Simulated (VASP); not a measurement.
# AlP: quasiparticle gap under strain, part 2 of 4

Wanted: the deformation potential of the gap of AlP, from G0W0. The cell is of the zinc-blende type, one of the forms listed for this formula. The start is a cell from a database of measured crystal structures.

VASP 6.6.1, plane waves and PAW; the level of theory is named at each step.

So far, gap on the k-mesh (eV): step 3 (empty bands) 1.57.

The database entry behind the starting cell differs from later determinations by our own check (0.1 to 0.3 % short, probably kX units), so it need not match the best structure at ambient conditions.

## (4) G0W0

This step: G0W0 on PBE; plane waves and PAW (P_GW, Al_GW) (VASP 6.6.1).

One pass of GW corrects the levels to first order, with G and W from the starting orbitals.

INCAR reads:

```
SYSTEM = AlP
PREC = Accurate
ENCUT = 300
ISMEAR = 0
SIGMA = 0.01
LREAL = .FALSE.
GGA = PE
NBANDS = 176
ALGO = EVGW0
NELMGW = 1
ENCUTGW = 150
NOMEGA = 48
PRECFOCK = Fast
NBANDSGW = 16
LWAVE = .FALSE.
LCHARG = .FALSE.
```

POSCAR reads:

```
AlP
1.0
    0.0000000000      2.7255000000      2.7255000000
    2.7255000000      0.0000000000      2.7255000000
    2.7255000000      2.7255000000      0.0000000000
P Al
1 1
Direct
    0.7500000000      0.7500000000      0.7500000000
    0.0000000000      0.0000000000      0.0000000000
```

KPOINTS reads:

```
Automatic mesh
0
Gamma
6 6 6
0 0 0
```

The projector-augmented-wave data sets are P_GW and Al_GW (PBE family, release 64).

On the command line:

```console
$ mpirun -np 8 vasp_std
```

The log of the run:

```text
[banner, memory and clock lines left out]
running    8 mpi-ranks, on    1 nodes
 distrk:  each k-point on    8 cores,    1 groups
 distr:  one band on    1 cores,    8 groups

 POSCAR found type information on POSCAR P Al
 POSCAR found :  2 types and       2 ions
 [... a notice as in an earlier step ...]

|                                                                             |
|           W    W    AA    RRRRR   N    N  II  N    N   GGGG   !!!           |
|           W    W   A  A   R    R  NN   N  II  NN   N  G    G  !!!           |
|           W    W  A    A  R    R  N N  N  II  N N  N  G       !!!           |
|           W WW W  AAAAAA  RRRRR   N  N N  II  N  N N  G  GGG   !            |
|           WW  WW  A    A  R   R   N   NN  II  N   NN  G    G                |
|           W    W  A    A  R    R  N    N  II  N    N   GGGG   !!!           |
|                                                                             |
|     The default for ENCUTGWSOFT is different in this version of VASP.       |
|     please manually set ENCUTGWSOFT =150 in the INCAR file.                 |
|                                                                             |

 LDA part: xc-table for (Slater+PW92), standard interpolation
 found WAVECAR, reading the header
 POSCAR, INCAR and KPOINTS ok, starting setup
 FFT: planning ... GRIDC
 FFT: planning ... GRID_SOFT
 FFT: planning ... GRID
 reading WAVECAR
 the WAVECAR file was read successfully
 initial charge from wavefunction
 available memory per node:     27.13 GB, setting MAXMEM to     27779

 The Fermi energy was updated, please check that it is located mid-gap
 values below the HOMO (VB) or above the LUMO (CB) will cause erroneous energies
 E-fermi :   4.6956

 calculate exact exchange contribution
 the WAVEDER file was read successfully
energies w=
    0.000    0.000    0.610    0.000    1.217    0.000    1.820    0.000
    2.416    0.000    3.003    0.000    3.581    0.000    4.148    0.000
    4.705    0.000    5.251    0.000    5.788    0.000    6.316    0.000
    6.836    0.000    7.350    0.000    7.860    0.000    8.367    0.000
    8.873    0.000    9.379    0.000    9.890    0.000   10.406    0.000
   10.930    0.000   11.465    0.000   12.014    0.000   12.581    0.000
   13.170    0.000   13.785    0.000   14.432    0.000   15.116    0.000
   15.844    0.000   16.627    0.000   17.473    0.000   18.395    0.000
   19.410    0.000   20.538    0.000   21.803    0.000   23.240    0.000
   24.890    0.000   26.814    0.000   29.091    0.000   31.836    0.000
   35.217    0.000   39.487    0.000   45.053    0.000   52.607    0.000
   63.434    0.000   80.207    0.000  109.574    0.000  173.923    0.000
 responsefunction array rank=     176
 LDA part: xc-table for (Slater+PW92), standard interpolation

 min. memory requirement per mpi rank    173.8 MB, per node   1390.3 MB

 allocating   6 responsefunctions rank=   176
 shmem allocating  48 responsefunctions rank=   176
 response function shared by NCSHMEM nodes    1
 Doing            6  frequencies on each core in blocks of           48
NQ=   1    0.0000    0.0000    0.0000,
|.........|.........|.........|.........|.........|.........|.........|.........
 performed        387000 updates of chi_q(r,r)
 total number of BLAS operations         88.50 Gflops
NQ=   2    0.1667    0.0000    0.0000,
|.........|.........|.........|.........|.........|.........|.........|.........
 performed       1157000 updates of chi_q(r,r)
 total number of BLAS operations        268.70 Gflops
NQ=   3    0.3333    0.0000    0.0000,
|.........|.........|.........|.........|.........|.........|.........|.........
 performed       1927000 updates of chi_q(r,r)
 total number of BLAS operations        436.47 Gflops
NQ=   4    0.5000    0.0000    0.0000,
|.........|.........|.........|.........|.........|.........|.........|.........
 performed       2562000 updates of chi_q(r,r)
 total number of BLAS operations        579.88 Gflops
NQ=   5    0.1667    0.1667    0.0000,
|.........|.........|.........|.........|.........|.........|.........|.........
 performed       3332000 updates of chi_q(r,r)
 total number of BLAS operations        755.88 Gflops
NQ=   6    0.3333    0.1667    0.0000,
|.........|.........|.........|.........|.........|.........|.........|.........
 performed       4586000 updates of chi_q(r,r)
 total number of BLAS operations       1016.06 Gflops
NQ=   7    0.5000    0.1667    0.0000,
|.........|.........|.........|.........|.........|.........|.........|.........
 performed       5840000 updates of chi_q(r,r)
 total number of BLAS operations       1299.35 Gflops
NQ=   8   -0.3333    0.1667    0.0000,
|.........|.........|.........|.........|.........|.........|.........|.........
 performed       7094000 updates of chi_q(r,r)
 total number of BLAS operations       1575.93 Gflops
NQ=   9   -0.1667    0.1667    0.0000,
|.........|.........|.........|.........|.........|.........|.........|.........
 performed       8168000 updates of chi_q(r,r)
 total number of BLAS operations       1807.12 Gflops
NQ=  10    0.3333    0.3333    0.0000,
|.........|.........|.........|.........|.........|.........|.........|.........
 performed       8938000 updates of chi_q(r,r)
 total number of BLAS operations       1985.21 Gflops
NQ=  11    0.5000    0.3333    0.0000,
|.........|.........|.........|.........|.........|.........|.........|.........
 performed      10192000 updates of chi_q(r,r)
 total number of BLAS operations       2282.15 Gflops
NQ=  12   -0.3333    0.3333    0.0000,
|.........|.........|.........|.........|.........|.........|.........|.........
 performed      11266000 updates of chi_q(r,r)
 total number of BLAS operations       2536.44 Gflops
NQ=  13    0.5000    0.5000    0.0000,
|.........|.........|.........|.........|.........|.........|.........|.........
 performed      11822000 updates of chi_q(r,r)
 total number of BLAS operations       2671.18 Gflops
NQ=  14    0.5000    0.3333    0.1667,
|.........|.........|.........|.........|.........|.........|.........|.........
 performed      13245000 updates of chi_q(r,r)
 total number of BLAS operations       3004.20 Gflops
NQ=  15   -0.3333    0.3333    0.1667,
|.........|.........|.........|.........|.........|.........|.........|.........
 performed      14578000 updates of chi_q(r,r)
 total number of BLAS operations       3305.30 Gflops
NQ=  16   -0.3333    0.5000    0.1667,
|.........|.........|.........|.........|.........|.........|.........|.........
 performed      15658000 updates of chi_q(r,r)
 total number of BLAS operations       3560.92 Gflops
 resolving degeneracies of screened two electron integrals

 calculate QP shifts <psi_nk| G(iteration)W_0 |psi_nk>: iteration 1
 entering main loop
```

It took 2.5 min on 8 MPI ranks of Intel Xeon Platinum 8488C (Sapphire Rapids), shared host; peak memory 1.9 GiB; 18 min of CPU time.

From OUTCAR (step 4):

```text
The static configuration has the point symmetry T_d .

 Found     16 irreducible k-points:

   k-points           NKPTS =     16   k-points in BZ     NKDIM =    216   number of bands    NBANDS=    176

   NELECT =       8.0000    total number of electrons

 E-fermi :   4.6956

 QP shifts <psi_nk| G(iteration)W_0 |psi_nk>: iteration 1
 for sc-GW calculations column KS-energies equals QP-energies in previous step
 and V_xc(KS)=  KS-energies - (<T + V_ion + V_H > + <T+V_H+V_ion>^1  + <V_x>^1)
 k-point   1 :       0.0000    0.0000    0.0000
  band No.  KS-energies  QP-energies   sigma(KS)   V_xc(KS)     V^pw_x(r,r')   Z            occupation Imag(sigma)
      1      -7.6255      -8.2329     -11.9917     -11.0835     -18.4377       0.6687       2.0000       1.2567
      2       3.9108       3.2077     -12.8994     -11.9720     -13.9783       0.7582       2.0000       0.0452
      3       3.9108       3.2077     -12.8994     -11.9720     -13.9783       0.7582       2.0000       0.0452
      4       3.9108       3.2077     -12.8994     -11.9720     -13.9783       0.7582       2.0000       0.0452
      5       7.2535       7.5143      -9.8129     -10.1518      -5.6520       0.7695       0.0000      -0.0836
      6       8.4758       8.7894      -9.2610      -9.6731      -4.9305       0.7610       0.0000      -0.0931
      7       8.4758       8.7894      -9.2610      -9.6731      -4.9305       0.7610       0.0000      -0.0931
      8       8.4758       8.7894      -9.2610      -9.6731      -4.9305       0.7610       0.0000      -0.0931
    ...

 k-point   2 :       0.1667    0.0000    0.0000
  band No.  KS-energies  QP-energies   sigma(KS)   V_xc(KS)     V^pw_x(r,r')   Z            occupation Imag(sigma)
      1      -7.3206      -7.9178     -12.0594     -11.1660     -18.3956       0.6685       2.0000       1.2029
      2       2.0358       1.3019     -12.1611     -11.1710     -13.8140       0.7413       2.0000       0.0625
      3       3.6676       2.9566     -12.7749     -11.8350     -13.9212       0.7565       2.0000       0.0455
      4       3.6676       2.9566     -12.7749     -11.8350     -13.9212       0.7565       2.0000       0.0455
      5       7.5600       7.8355      -9.4592      -9.8175      -5.3081       0.7688       0.0000      -0.0845
      6       8.9122       9.2275      -9.3595      -9.7765      -4.8839       0.7562       0.0000      -0.1001
      7       8.9122       9.2275      -9.3595      -9.7765      -4.8839       0.7562       0.0000      -0.1001
      8       9.5988       9.8615     -10.0332     -10.3838      -5.3992       0.7492       0.0000      -0.1122
    ...

 k-point   3 :       0.3333    0.0000    0.0000
  band No.  KS-energies  QP-energies   sigma(KS)   V_xc(KS)     V^pw_x(r,r')   Z            occupation Imag(sigma)
      1      -6.5261      -7.1082     -12.3168     -11.4561     -18.3585       0.6764       2.0000       1.0573
      2      -0.4413      -1.2048     -11.5628     -10.4809     -14.3917       0.7057       2.0000       0.1528
      3       3.2947       2.5645     -12.6710     -11.7012     -13.9612       0.7529       2.0000       0.0484
      4       3.2947       2.5645     -12.6710     -11.7012     -13.9612       0.7529       2.0000       0.0484
      5       6.9820       7.2389      -9.3444      -9.6766      -5.3660       0.7735       0.0000      -0.0800
      6       8.9603       9.2526      -9.0887      -9.4738      -4.6054       0.7590       0.0000      -0.1018
      7       8.9603       9.2526      -9.0887      -9.4738      -4.6054       0.7590       0.0000      -0.1018
      8      11.8716      11.9903      -9.4301      -9.5918      -4.0323       0.7338       0.0000      -0.2233
    ...

[... 7 parts as in an earlier step ...]

[... 5 further parts left out ...]
```

Numbers from this step:

| Item | Value |
| --- | --- |
| quasiparticle gap on the mesh | 2.342 eV |
| smallest direct quasiparticle gap on the mesh | 4.307 eV |
| gap of the starting orbitals on the mesh | 1.570 eV |

GW takes the gap from 1.570 to 2.342 eV. The value holds for 176 bands, ENCUTGW = 150 eV and this mesh, and isn't shown to be converged in them.

## (5) Ground state of a strained cell, scale 0.94

This step: PBE; plane waves and PAW (P_GW, Al_GW) (VASP 6.6.1).

The volume is scaled by 0.94, at the same cutoff, mesh and band count, and the chain is run again.

INCAR reads:

```
SYSTEM = AlP
PREC = Accurate
ENCUT = 300
EDIFF = 1E-08
NELM = 100
ISMEAR = 0
SIGMA = 0.01
LREAL = .FALSE.
ALGO = Normal
GGA = PE
NBANDS = 10
LORBIT = 11
LWAVE = .TRUE.
LCHARG = .FALSE.
KPAR = 8
```

POSCAR reads:

```
AlP
1.0
    0.0000000000      2.6698619393      2.6698619393
    2.6698619393      0.0000000000      2.6698619393
    2.6698619393      2.6698619393      0.0000000000
P Al
1 1
Direct
    0.7500000000      0.7500000000      0.7500000000
    0.0000000000      0.0000000000      0.0000000000
```

KPOINTS is that of step 4.

On the command line:

```console
$ mpirun -np 8 vasp_std
```

The log of the run:

```text
[banner, memory and clock lines left out]
running    8 mpi-ranks, on    1 nodes
 distrk:  each k-point on    1 cores,    8 groups
 distr:  one band on    1 cores,    1 groups

 POSCAR found type information on POSCAR P Al
 POSCAR found :  2 types and       2 ions
 [... a notice as in an earlier step ...]

 LDA part: xc-table for (Slater+PW92), standard interpolation
 POSCAR, INCAR and KPOINTS ok, starting setup
 FFT: planning ... GRIDC
 FFT: planning ... GRID_SOFT
 FFT: planning ... GRID
 WAVECAR not read
 entering main loop
       N       E                     dE             d eps       ncg     rms          rms(c)
DAV:   1     0.763797116917E+01    0.76380E+01   -0.30217E+03   320   0.496E+02
DAV:   2    -0.100995903103E+02   -0.17738E+02   -0.16810E+02   528   0.867E+01
DAV:   3    -0.106523941529E+02   -0.55280E+00   -0.55209E+00   406   0.144E+01
DAV:   4    -0.106575787803E+02   -0.51846E-02   -0.51820E-02   452   0.185E+00
DAV:   5    -0.106577048560E+02   -0.12608E-03   -0.12607E-03   426   0.219E-01    0.330E+00
DAV:   6    -0.103285220500E+02    0.32918E+00   -0.62406E-01   376   0.329E+00    0.173E+00
DAV:   7    -0.102739049507E+02    0.54617E-01   -0.24123E-01   452   0.222E+00    0.577E-01
DAV:   8    -0.102738807401E+02    0.24211E-04   -0.13966E-02   380   0.681E-01    0.639E-02
DAV:   9    -0.102740769576E+02   -0.19622E-03   -0.69382E-04   410   0.178E-01    0.274E-02
DAV:  10    -0.102741325034E+02   -0.55546E-04   -0.78526E-05   404   0.542E-02    0.664E-03
DAV:  11    -0.102741376160E+02   -0.51126E-05   -0.22764E-05   382   0.255E-02    0.466E-03
DAV:  12    -0.102741375786E+02    0.37450E-07   -0.41133E-06   408   0.965E-03    0.310E-04
DAV:  13    -0.102741375626E+02    0.15948E-07   -0.15275E-07   402   0.261E-03    0.180E-04
DAV:  14    -0.102741375148E+02    0.47779E-07   -0.56282E-09   360   0.507E-04    0.709E-05
DAV:  15    -0.102741375067E+02    0.81238E-08   -0.80647E-10   206   0.157E-04
   1 F= -.10274138E+02 E0= -.10274138E+02  d E =-.478108E-21
 writing wavefunctions
```

Run time: 3 s. Hardware: 8 MPI ranks; peak memory 1 GiB; 17 s of CPU time.

OUTCAR, selected parts (step 5):

```text
   ENCUT  =  300.0 eV  22.05 Ry    4.70 a.u.   5.33  5.33  5.33*2*pi/ulx,y,z

   NELECT =       8.0000    total number of electrons

 E-fermi :   4.5153

 k-point     1 :       0.0000    0.0000    0.0000
  band No.  band energies     occupation
      1      -7.4540      2.00000
      2       4.4523      2.00000
      3       4.4523      2.00000
      4       4.4523      2.00000
      5       8.3317      0.00000
      6       9.1020      0.00000
      7       9.1020      0.00000
      8       9.1020      0.00000
      9      13.3416      0.00000
    ...

  Total        2.1630366      2.1630366      2.1630366     -0.0000000      0.0000000     -0.0000000
  in kB       91.0495992     91.0495992     91.0495992     -0.0000000      0.0000000     -0.0000000
  external PRESSURE =      91.0495992 kB  Pullay stress =       0.0000000 kB

 POSITION                                       TOTAL-FORCE (eV/Angst)
 -----------------------------------------------------------------------------------
      4.00479      4.00479      4.00479         0.000000      0.000000      0.000000
      0.00000      0.00000      0.00000        -0.000000     -0.000000     -0.000000
 -----------------------------------------------------------------------------------
    total drift:                                0.000001      0.000001      0.000001

  FREE ENERGIE OF THE ION-ELECTRON SYSTEM (eV)
  ---------------------------------------------------
  free  energy   TOTEN  =       -10.2741375067 eV

  energy  without entropy=      -10.2741375067  energy(sigma->0) =      -10.27413751

[... 4 parts as in an earlier step ...]

[... 12 further parts left out ...]
```

Numbers from this step:

| Item | Value |
| --- | --- |
| free energy (TOTEN) | -10.27 eV |
| Fermi energy | 4.515 eV |
| pressure | 9.105 GPa |
| gap on the k-mesh | 1.438 eV |
| least direct gap on the k-mesh | 3.683 eV |

The run ends at a pressure of 9.10 GPa.

## (6) Empty bands, scale 0.94

The empty bands are made again, for the run that follows.

INCAR reads:

```
SYSTEM = AlP
PREC = Accurate
ENCUT = 300
ISMEAR = 0
SIGMA = 0.01
LREAL = .FALSE.
GGA = PE
NBANDS = 176
ALGO = Exact
NELM = 1
LWAVE = .TRUE.
LCHARG = .FALSE.
LOPTICS = .TRUE.
NEDOS = 1000
CSHIFT = 0.1
```

POSCAR is that of step 5.

KPOINTS is that of step 5.

On the command line:

```console
$ mpirun -np 8 vasp_std
```

The log of the run:

```text
[... set-up lines as in an earlier step ...]
 entering main loop
       N       E                     dE             d eps       ncg     rms          rms(c)
DIA:   1    -0.102741375066E+02   -0.10274E+02    0.00000E+00     0   0.000E+00
   1 F= -.10274138E+02 E0= -.10274138E+02  d E =-.105116E-16
 writing wavefunctions
 optical routines
 imaginary and real dielectric function
 recalculating local potential from charge density
 direction            1
 direction            2
 direction            3
```

It took 3.4 s on 8 MPI ranks; peak memory 0.92 GiB; 20 s of CPU time.

From OUTCAR (step 6):

```text
  Total        2.1630958      2.1630958      2.1630958     -0.0000000      0.0000000     -0.0000000
  in kB       91.0520934     91.0520934     91.0520934     -0.0000000      0.0000000     -0.0000000
  external PRESSURE =      91.0520934 kB  Pullay stress =       0.0000000 kB

  FREE ENERGIE OF THE ION-ELECTRON SYSTEM (eV)
  ---------------------------------------------------
  free  energy   TOTEN  =       -10.2741375066 eV

  energy  without entropy=      -10.2741375066  energy(sigma->0) =      -10.27413751

[... 3 parts as in an earlier step ...]

[... 1 further part left out ...]
[key lines of the parts left out:]
E-fermi :   4.5068
```

(Continued in part 3 of 4.)

[Lines on the potential files, build, host, timing and source positions are cut from VASP's logs without a mark.]

[Logs are printed without paths, hosts, clocks, repeated set-up lines and the standing remarks that a program may print on its own settings, such as how far it seeks lower states.]

[Hosts, paths, dates, database ids (printed as entryN), source tags and the programs' standing remarks are cut or masked in the printed files.]

[Pressures printed for these runs are not shown converged in the cutoff: they can be off by several GPa and have the wrong sign.]

[In band tables of VASP the shares of atoms and orbitals are scaled to a sum of 1 inside the atoms' spheres.]
